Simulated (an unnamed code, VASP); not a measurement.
# CoTe in two plane-wave programs

Wanted: the spread between two codes on one cell, functional and k mesh. The cell is taken from a series of runs on this material, whose earlier steps may have relaxed, scaled, displaced or heated it; both programs get it as it stands.

Method: plane waves, with VASP 6.6.1 beside it; LDA, DFT+U, in the unnamed code.

**1. Set-up**

It takes space group P6_3/mmc (No. 194, hexagonal). The conventional cell has a = 3.886 Å, b = 3.886 Å, c = 5.360 Å, α = 90.00°, β = 90.00°, γ = 120.00°. Nearest to Co lie 6 Te at 2.61 Å and 2 Co at 2.68 Å. Nearest to Te lie 6 Co at 2.61 Å. Farther neighbours and most contacts between anions are not listed.

Coordinates:

```cif
data_structure
_symmetry_space_group_name_H-M 'P 1'
_symmetry_Int_Tables_number 1
_cell_length_a 3.8860
_cell_length_b 3.8860
_cell_length_c 5.3600
_cell_angle_alpha 90.000
_cell_angle_beta 90.000
_cell_angle_gamma 120.000
_cell_volume 70.10
loop_
_atom_site_label
_atom_site_type_symbol
_atom_site_fract_x
_atom_site_fract_y
_atom_site_fract_z
_atom_site_occupancy
Co1 Co 0.00000 0.00000 0.00000 1
Co2 Co 0.00000 0.00000 0.50000 1
Te3 Te 0.33333 0.66667 0.25000 1
Te4 Te 0.66667 0.33333 0.75000 1
```

**2. The unnamed code: relaxation of cell and atoms, LDA, DFT+U**

The unnamed code runs on its default PAW (the set named soft_2) files.

The relaxed volume is the usual yardstick between codes: in a stiff, nearly cubic crystal its relative difference is about their pressure difference at one cell divided by the bulk modulus.

The input, input.yaml:

```yaml
crystal:
  lattice:
    - [3.886, 0.0, 0.0]
    - [-1.943, 3.3653747191, 0.0]
    - [0.0, 0.0, 5.36]
  atoms:
    - { symbol: Co, position: [0.0, 0.0, 0.0], spin: 3.0 }
    - { symbol: Co, position: [0.0, 0.0, 0.5], spin: 3.0 }
    - { symbol: Te, position: [0.3333333333, 0.6666666667, 0.25] }
    - { symbol: Te, position: [0.6666666667, 0.3333333333, 0.75] }
kpoints:
  mp_grid: { grid: [12, 12, 8] }
hamiltonian:
  xc: lda
  hubbard: { sites: [{ species: Co, l: d, u_eff: 3.32 }] }
scf:
  occupations: { method: gaussian, width: 0.1 }
output:
  forces: true
  stress: true
  eigenvalues: true
  populations: true
magnetization:
  spin_polarized: true
relax:
  adjacent_minimum: "off"
  f_tol: 0.005
  max_steps: 60
  cell: { stress_tol: 0.03 }
```

On the command line:

```
$ dft run input.yaml --threads 4 --pin off --max-ram 8192MiB --backend cpu --events-out ev --progress --plain --runs-dir out
```

Numbers of over 12 decimals in the logs are rounded to 6 here.

The program printed:

```text
Co: projections on atomic orbitals take those of the free atom [Ne] 3s2 3p6 3d7 4s2, of charge +0.00 (hamiltonian.pseudopotentials.projection_atoms); the dataset's partial waves leave at most 1.4e-6 of an orbital's norm unspanned inside its sphere
Te: projections on atomic orbitals take those of the free atom [Kr] 4d10 5s2 5p4, of charge +0.00 (hamiltonian.pseudopotentials.projection_atoms); the dataset's partial waves leave at most 7.8e-6 of an orbital's norm unspanned inside its sphere
Engine: dft, aarch64-unknown-linux-gnu
Pseudopotentials: kind: paw
Pseudopotential: Co, paw, valence charge 17, recommended cutoff 420 eV (normal), Co.paw
Pseudopotential: Te, paw, valence charge 16, recommended cutoff 420 eV (normal), Te.paw
Functional definition: SPW92
  exchange = slater_x
  correlation = pw_c
Crystal: 4 atoms, lattice volume = 70.097 Å³
Basis set: ecut = 420 eV, 1397 PW (Γ)
Bands: 44, of which v1, the nominal top of the filled ones, is band 33 counted from 1 (32 counted from 0)
Symmetry: 24 space group operations
Space group: P63/mmc (ITA 194), of the structure as read, at distance tolerance 4.1e-5 Å
Magnetic group: BNS 194.263 (UNI 1493), of the structure as read, at distance tolerance 4.1e-5 Å
k-points: 95 of 1152
Non-local potential: Co, projectors of the file, l = 0: 3, l = 1: 2, l = 2: 3, l = 3: 1
Non-local potential: Te, projectors of the file, l = 0: 2, l = 1: 2, l = 2: 2, l = 3: 2
PAW form: soft (Blöchl's): semilocal exchange-correlation on the pseudo side does not see the compensation charge
PAW frozen core: Co, regenerated for the run's functional, and the local potential with it (the file was generated under x = pbe(κ = 0.804, μ = 0.219515), c = pbe(β = 0.066725))
PAW frozen core: Te, regenerated for the run's functional, and the local potential with it (the file was generated under x = pbe(κ = 0.804, μ = 0.219515), c = pbe(β = 0.066725))
PAW one-centre angular grid: Co, 590 points (default); XC on 64 Gauss nodes
PAW one-centre angular grid: Te, 590 points (default); XC on 64 Gauss nodes
Initial density: superposition of atomic densities (chi_scale 0.1, normalization cell)
Starting moments: Σ|m| = 6 μB on 2 of 4 sites
Initial wavefunctions: pseudopotential atomic-orbital guess
Functional: x = slater, c = lda
SCF iter   1: F=—  HF=-23776.059098 eV  |F-HF|=—  |Δ(HF+E_count)|=         —  Δρ=2.12e-1 (↑4.88e-2 ↓2.12e-1)  dr2=2.24e1  dr2_m=1.04e1  M=2.114 μB ∫|m|=2.508 μB  β_m=0.30  ethr=3.10e-3  ⟨swp⟩=7.9  Hψ=33974  notcnv=0  defer=39
preconditioner: auto → Kerker (q_TF=auto, 2.701 Å⁻¹)  [metal: Δε(μ)=0.012 eV  Ē_g=10.825 eV  σ=0.100 eV  W_gap=0.07  n_scr=22 (ndim 8)  ℏωp=24.3 eV  f_vac=0.000  D(μ)=2.67/eV (n_scr^D=22)]
spin=Collinear: Kerker preconditioning applied to the charge; magnetization (m = ρ↑ − ρ↓) channel mixes plain (no charge-response kernel on spin).
SCF iter   2: F=—  HF=-23775.361704 eV  |F-HF|=—  |Δ(HF+E_count)|=   6.97e-1  Δρ=7.54e-2 (↑7.54e-2 ↓4.77e-2)  dr2=1.39e0  dr2_m=2.00e0  M=3.052 μB ∫|m|=3.353 μB  β_m=0.30  ethr=3.10e-3  ⟨swp⟩=3.0  Hψ=18548  notcnv=0  defer=857
SCF iter   3: F=—  HF=-23775.593268 eV  |F-HF|=—  |Δ(HF+E_count)|=   2.32e-1  Δρ=6.40e-2 (↑4.89e-2 ↓6.40e-2)  dr2=1.69e0  dr2_m=1.86e0  M=2.653 μB ∫|m|=2.996 μB  β_m=0.30  ethr=2.11e-3  ⟨swp⟩=2.1  Hψ=12528  notcnv=0  defer=809
SCF iter   4: F=—  HF=-23775.856039 eV  |F-HF|=—  |Δ(HF+E_count)|=   2.63e-1  Δρ=4.65e-2 (↑4.65e-2 ↓2.39e-2)  dr2=2.95e0  dr2_m=1.57e-1  M=3.364 μB ∫|m|=3.605 μB  β_m=1.00  ethr=2.11e-3  ⟨swp⟩=3.0  Hψ=12841  notcnv=0  defer=812
SCF iter   5: F=—  HF=-23775.781895 eV  |F-HF|=—  |Δ(HF+E_count)|=   7.41e-2  Δρ=1.89e-2 (↑1.89e-2 ↓1.17e-2)  dr2=7.79e-2  dr2_m=1.32e-1  M=2.934 μB ∫|m|=3.274 μB  β_m=0.30  ethr=2.11e-3  ⟨swp⟩=2.1  Hψ=11130  notcnv=0  defer=830
SCF iter   6: F=—  HF=-23775.985848 eV  |F-HF|=—  |Δ(HF+E_count)|=   2.04e-1  Δρ=2.90e-2 (↑7.12e-3 ↓2.90e-2)  dr2=3.09e-1  dr2_m=2.00e-1  M=2.711 μB ∫|m|=3.106 μB  β_m=0.30  ethr=1.18e-4  ⟨swp⟩=2.0  Hψ=15124  notcnv=0  defer=830
Mixer restart at iter 6: flushing history
spin-set hold released at iteration 6 (site moments contracting): the magnetisation degrees of freedom join the quasi-Newton model from the next iteration; the mixer history was flushed
SCF iter   7: F=—  HF=-23776.093929 eV  |F-HF|=—  |Δ(HF+E_count)|=   1.08e-1  Δρ=1.46e-2 (↑1.26e-2 ↓1.46e-2)  dr2=1.90e-2  dr2_m=1.15e-1  M=2.683 μB ∫|m|=3.132 μB  β_m=0.53  ethr=1.18e-4  ⟨swp⟩=2.0  Hψ=14190  notcnv=0  defer=836
SCF iter   8: F=—  HF=-23776.297662 eV  |F-HF|=—  |Δ(HF+E_count)|=         —  Δρ=2.45e-2 (↑3.05e-3 ↓2.45e-2)  dr2=2.86e-1  dr2_m=1.01e-1  M=2.426 μB ∫|m|=3.018 μB  β_m=0.53  ethr=2.88e-5  ⟨swp⟩=2.2  Hψ=15674  notcnv=0  defer=840
Mixer restart at iter 8: flushing history
[...]
spin=Collinear: Kerker preconditioning applied to the charge; magnetization (m = ρ↑ − ρ↓) channel mixes plain (no charge-response kernel on spin).
[...]
SCF iter   5: F=—  HF=-23776.408161 eV  |F-HF|=—  |Δ(HF+E_count)|=   6.89e-8  Δρ=8.11e-6 (↑7.38e-6 ↓8.11e-6)  dr2=1.18e-7  dr2_m=3.44e-10  M=2.476 μB ∫|m|=3.174 μB  β_m=0.79  ethr=4.22e-10  ⟨swp⟩=2.0  Hψ=10027  notcnv=0
SCF iter   6: F=-23776.408161 eV  HF=-23776.408161 eV  |F-HF|=4.43e-9  |Δ(HF+E_count)|=   1.53e-8  Δρ=2.74e-6 (↑1.48e-6 ↓2.74e-6)  dr2=9.67e-9  dr2_m=3.32e-10  M=2.476 μB ∫|m|=3.174 μB  ethr=2.07e-11  ⟨swp⟩=3.0  Hψ=27250  notcnv=0
SCF 6 converged in 6 iterations: F = -23776.408161 eV  dr2 = 9.67e-9
relax step   6: F+E_penalty+E_count = -23776.40816077 eV  Δ(F+E_penalty+E_count) = +1.023e-5 eV  max|allowed force component| = 2.602e-18 eV/Å  Δτ_max = 0.0000 Å  P = +0.001 GPa  Ω = 71.099 Å³  energy of the carried Pulay correction = -2.635e-5 eV  (6 SCF iters, dr2 threshold 1.36e-8 eV, accepted)
iter 1 solved again at ethr=5.95e-8 eV; its pass at ethr=3.10e-3 eV (dr2=3.93e-5 eV) is discarded
SCF iter   1: F=—  HF=-23776.408188 eV  |F-HF|=—  |Δ(HF+E_count)|=         —  Δρ=3.58e-6 (↑2.86e-6 ↓3.58e-6)  dr2=1.37e-8  dr2_m=3.54e-10  M=2.476 μB ∫|m|=3.174 μB  β_m=0.30  ethr=5.95e-8  ⟨swp⟩=3.7  Hψ=59900  notcnv=0
preconditioner: auto → Kerker (q_TF=auto, 2.695 Å⁻¹)  [metal: Δε(μ)=0.010 eV  Ē_g=10.141 eV  σ=0.100 eV  W_gap=0.06  n_scr=22 (ndim 8)  ℏωp=24.1 eV  f_vac=0.010  D(μ)=1.79/eV (n_scr^D=8)]
spin=Collinear: Kerker preconditioning applied to the charge; magnetization (m = ρ↑ − ρ↓) channel mixes plain (no charge-response kernel on spin).
SCF iter   2: F=—  HF=-23776.408186 eV  |F-HF|=—  |Δ(HF+E_count)|=   2.09e-6  Δρ=2.52e-6 (↑1.91e-6 ↓2.52e-6)  dr2=7.13e-9  dr2_m=2.23e-10  M=2.476 μB ∫|m|=3.174 μB  β_m=0.65  ethr=2.08e-11  ⟨swp⟩=3.1  Hψ=14682  notcnv=0
SCF iter   3: F=—  HF=-23776.408186 eV  |F-HF|=—  |Δ(HF+E_count)|=  1.89e-10  Δρ=6.73e-7 (↑4.18e-7 ↓6.73e-7)  dr2=1.19e-9  dr2_m=1.83e-11  M=2.476 μB ∫|m|=3.174 μB  β_m=0.63  ethr=1.08e-11  ⟨swp⟩=2.0  Hψ=8740  notcnv=0
SCF iter   4: F=—  HF=-23776.408186 eV  |F-HF|=—  |Δ(HF+E_count)|=  6.55e-11  Δρ=8.86e-7 (↑6.83e-7 ↓8.86e-7)  dr2=8.67e-10  dr2_m=1.60e-11  M=2.476 μB ∫|m|=3.174 μB  β_m=0.81  ethr=1.80e-12  ⟨swp⟩=2.0  Hψ=10151  notcnv=0
SCF iter   5: F=—  HF=-23776.408186 eV  |F-HF|=—  |Δ(HF+E_count)|=  3.64e-11  Δρ=1.69e-7 (↑1.42e-7 ↓1.69e-7)  dr2=8.17e-11  dr2_m=2.61e-12  M=2.476 μB ∫|m|=3.174 μB  β_m=0.91  ethr=1.31e-12  ⟨swp⟩=2.0  Hψ=10190  notcnv=0
SCF iter   6: F=—  HF=-23776.408186 eV  |F-HF|=—  |Δ(HF+E_count)|=  7.28e-12  Δρ=8.37e-8 (↑6.54e-8 ↓8.37e-8)  dr2=1.48e-11  dr2_m=5.18e-13  M=2.476 μB ∫|m|=3.174 μB  β_m=0.95  ethr=1.00e-12  ⟨swp⟩=1.0  Hψ=8360  notcnv=0
SCF iter   7: F=-23776.408186 eV  HF=-23776.408186 eV  |F-HF|=7.28e-12  |Δ(HF+E_count)|=  7.28e-12  Δρ=3.53e-8 (↑2.33e-8 ↓3.53e-8)  dr2=1.60e-12  dr2_m=7.15e-14  M=2.476 μB ∫|m|=3.174 μB  ethr=1.00e-12  ⟨swp⟩=5.2  Hψ=30862  notcnv=0
SCF 7 converged in 7 iterations: F = -23776.408186 eV  dr2 = 1.60e-12
relax step   7: F+E_penalty+E_count = -23776.40818567 eV  Δ(F+E_penalty+E_count) = -2.490e-5 eV  max|allowed force component| = 4.626e-18 eV/Å  Δτ_max = 0.0000 Å  P = +0.001 GPa  Ω = 71.099 Å³  stress off target by 1.62e-3 GPa  SCF on the basis re-selected at this cell (its energy is not comparable with the rows above)  (7 SCF iters)
basis re-selected at this cell: Δ(F+E_penalty+E_count) = -2.490e-5 eV, ΔP = -0.000 GPa vs the last step (what re-selecting the basis moved, of the pressure what is left beyond the Pulay correction that the steps carried, after the strain that the cell walked since its last selection, with what the two solves' SCF thresholds leave and, on support functions, any second-order correction that the steps lacked; it is no m [...]
SCF converged after 7 iterations
Magnetization: 2.4758 μB (34.2379 up, 31.7621 down)
Absolute magnetization: 3.1768 μB (∫|ρ↑−ρ↓|, with the PAW one-centre terms)
Spin contamination: 0.3027 ħ² per cell (⟨S²⟩ above its minimum at these occupations)
Per-site moments (μB) at R_I (Å): [(1.400063, 1.064239), (1.400063, 1.064239), (-0.095257, 1.088843), (-0.095257, 1.088843)]
Free energy (F): -23776.408186 eV
Harris-Foulkes:  -23776.408186 eV  (|F-HF|=7.28e-12)
Internal energy: -23776.399213 eV  (E = F + TS)
E sigma→0 (E₀):  -23776.403699 eV
Entropy (-TS):   -0.008973 eV (-2.243 meV/atom)
Fermi energy:    14.920346 eV
--- Per-component energies (eV) ---
  E_band       = -950.598077
  E_kinetic    = 1276.268574
  E_local      = -8787.350260  (includes V_loc(G=0)·N_el)
  E_nonlocal   = 332.124773
  E_hartree    = 4317.994001
  E_xc         = -563.114768
  E_vxc        = -619.296550  (∫ρ·V_xc dr)
  E_hubbard    = 2.773069  (on-site DFT+U / exact-exchange correction)
  E_vhub       = -20.991399  (the Hubbard potential's part of the band-sum identity)
  E_paw        = -11939.476809  (= ΣΔE_a)
  E_vpaw       = -1767.340909  (= ΣTr[D̂ρ^β])
  E_aug_tail   = -0.000427  (compensation charges beyond the density's cutoff)
  E_ewald      = -8417.811189
  E_core_change = 2.193824  (= ΣΔE_core)
  E_smearing   = -0.008973  (= −TS)
  E_closure    = 0.000000  (closes the sum)
  Σ components = -23776.408186   (vs F -23776.408186, Δ=0.00e0)
--- Forces (eV/Å), atoms counted from 1 ---
  atom   1  Co     0.00000000    -0.00000000     0.00000000
  atom   2  Co     0.00000000    -0.00000000     0.00000000
  atom   3  Te     0.00000000     0.00000000     0.00000000
  atom   4  Te    -0.00000000    -0.00000000     0.00000000
  max |Σ_I F_I| component: 1.16e-18 eV/Å
--- Stress (GPa, compression-positive) ---
        0.001619       0.000000       0.000000
        0.000000       0.001619       0.000000
        0.000000       0.000000      -0.000448
  P = ⅓ Tr σ = 0.0009 GPa (0.009 kbar)
--- Band table (eV; the first three rows and the last of 190) ---
  k-point 0 ↑: bands = [... 29 lower, 12.4523, 14.0709, 14.0709, 14.1587, 16.0291, 16.0291, 16.6803, 17.1492, ... 7 higher]
  k-point 1 ↑: bands = [... 29 lower, 12.3669, 14.0069, 14.2541, 14.2541, 16.0072, 16.0072, 16.1989, 17.3601, ... 7 higher]
  k-point 2 ↑: bands = [... 29 lower, 12.1825, 13.6646, 14.6663, 14.6663, 15.2077, 15.9318, 15.9318, 17.9085, ... 7 higher]
  k-point 94 ↓: bands = [... 29 lower, 13.1835, 13.6611, 13.6611, 15.8913, 15.8913, 18.6344, 18.6344, 21.2449, ... 7 higher]
Occupation matrices written to <dir>
--- Relaxed structure (5 steps of the walk, 5 accepted, 2 SCFs on fresh bases) ---
  F+E_penalty+E_count = -23776.40818567 eV   max|allowed force component| = 4.626e-18 eV/Å   (the final SCF, on the basis selected at the relaxed cell)
  cell:  # Å, volume = 71.0987 Å³
    - [3.988804, 0, 0.0]
    - [-1.994402, 3.454406, 0.0]
    - [0.0, 0.0, 5.159947]
  atoms:
    - { symbol: Co, position: [0, 0, 0.0] }
    - { symbol: Co, position: [0, 0, 0.5] }
    - { symbol: Te, position: [0.333333, 0.666667, 0.25] }
    - { symbol: Te, position: [0.666667, 0.333333, 0.75] }
--- Löwdin populations: 4 sites ---
  site symbol       q [e]    m [muB]
     0     Co     16.6601     1.4065
     1     Co     16.6601     1.4065
     2     Te     16.0864    -0.1591
     3     Te     16.0864    -0.1591
  spilling = 0.007684 (of n_electrons = 66.000000)
```

The job ended after 2.4 min (4 threads of Arm Neoverse N1, shared host; peak memory 0.98 GiB).

Reading the cycles: dr2 is the Hartree energy of the density residual (eV), the measure of convergence; HF is the Harris–Foulkes estimate of the energy, which meets the free energy F at convergence.

(Part 1 of 2 ends here.)

[Lines on the potential files, build, host, timing and source positions are cut from VASP's logs without a mark.]

[Logs are printed without paths, hosts, clocks, repeated set-up lines and the standing remarks that a program may print on its own settings, such as how far it seeks lower states.]

[Hosts, paths, dates, database ids (printed as entryN), source tags and the programs' standing remarks are cut or masked in the printed files.]

[VASP runs that did not converge can be left out without a line of their own.]
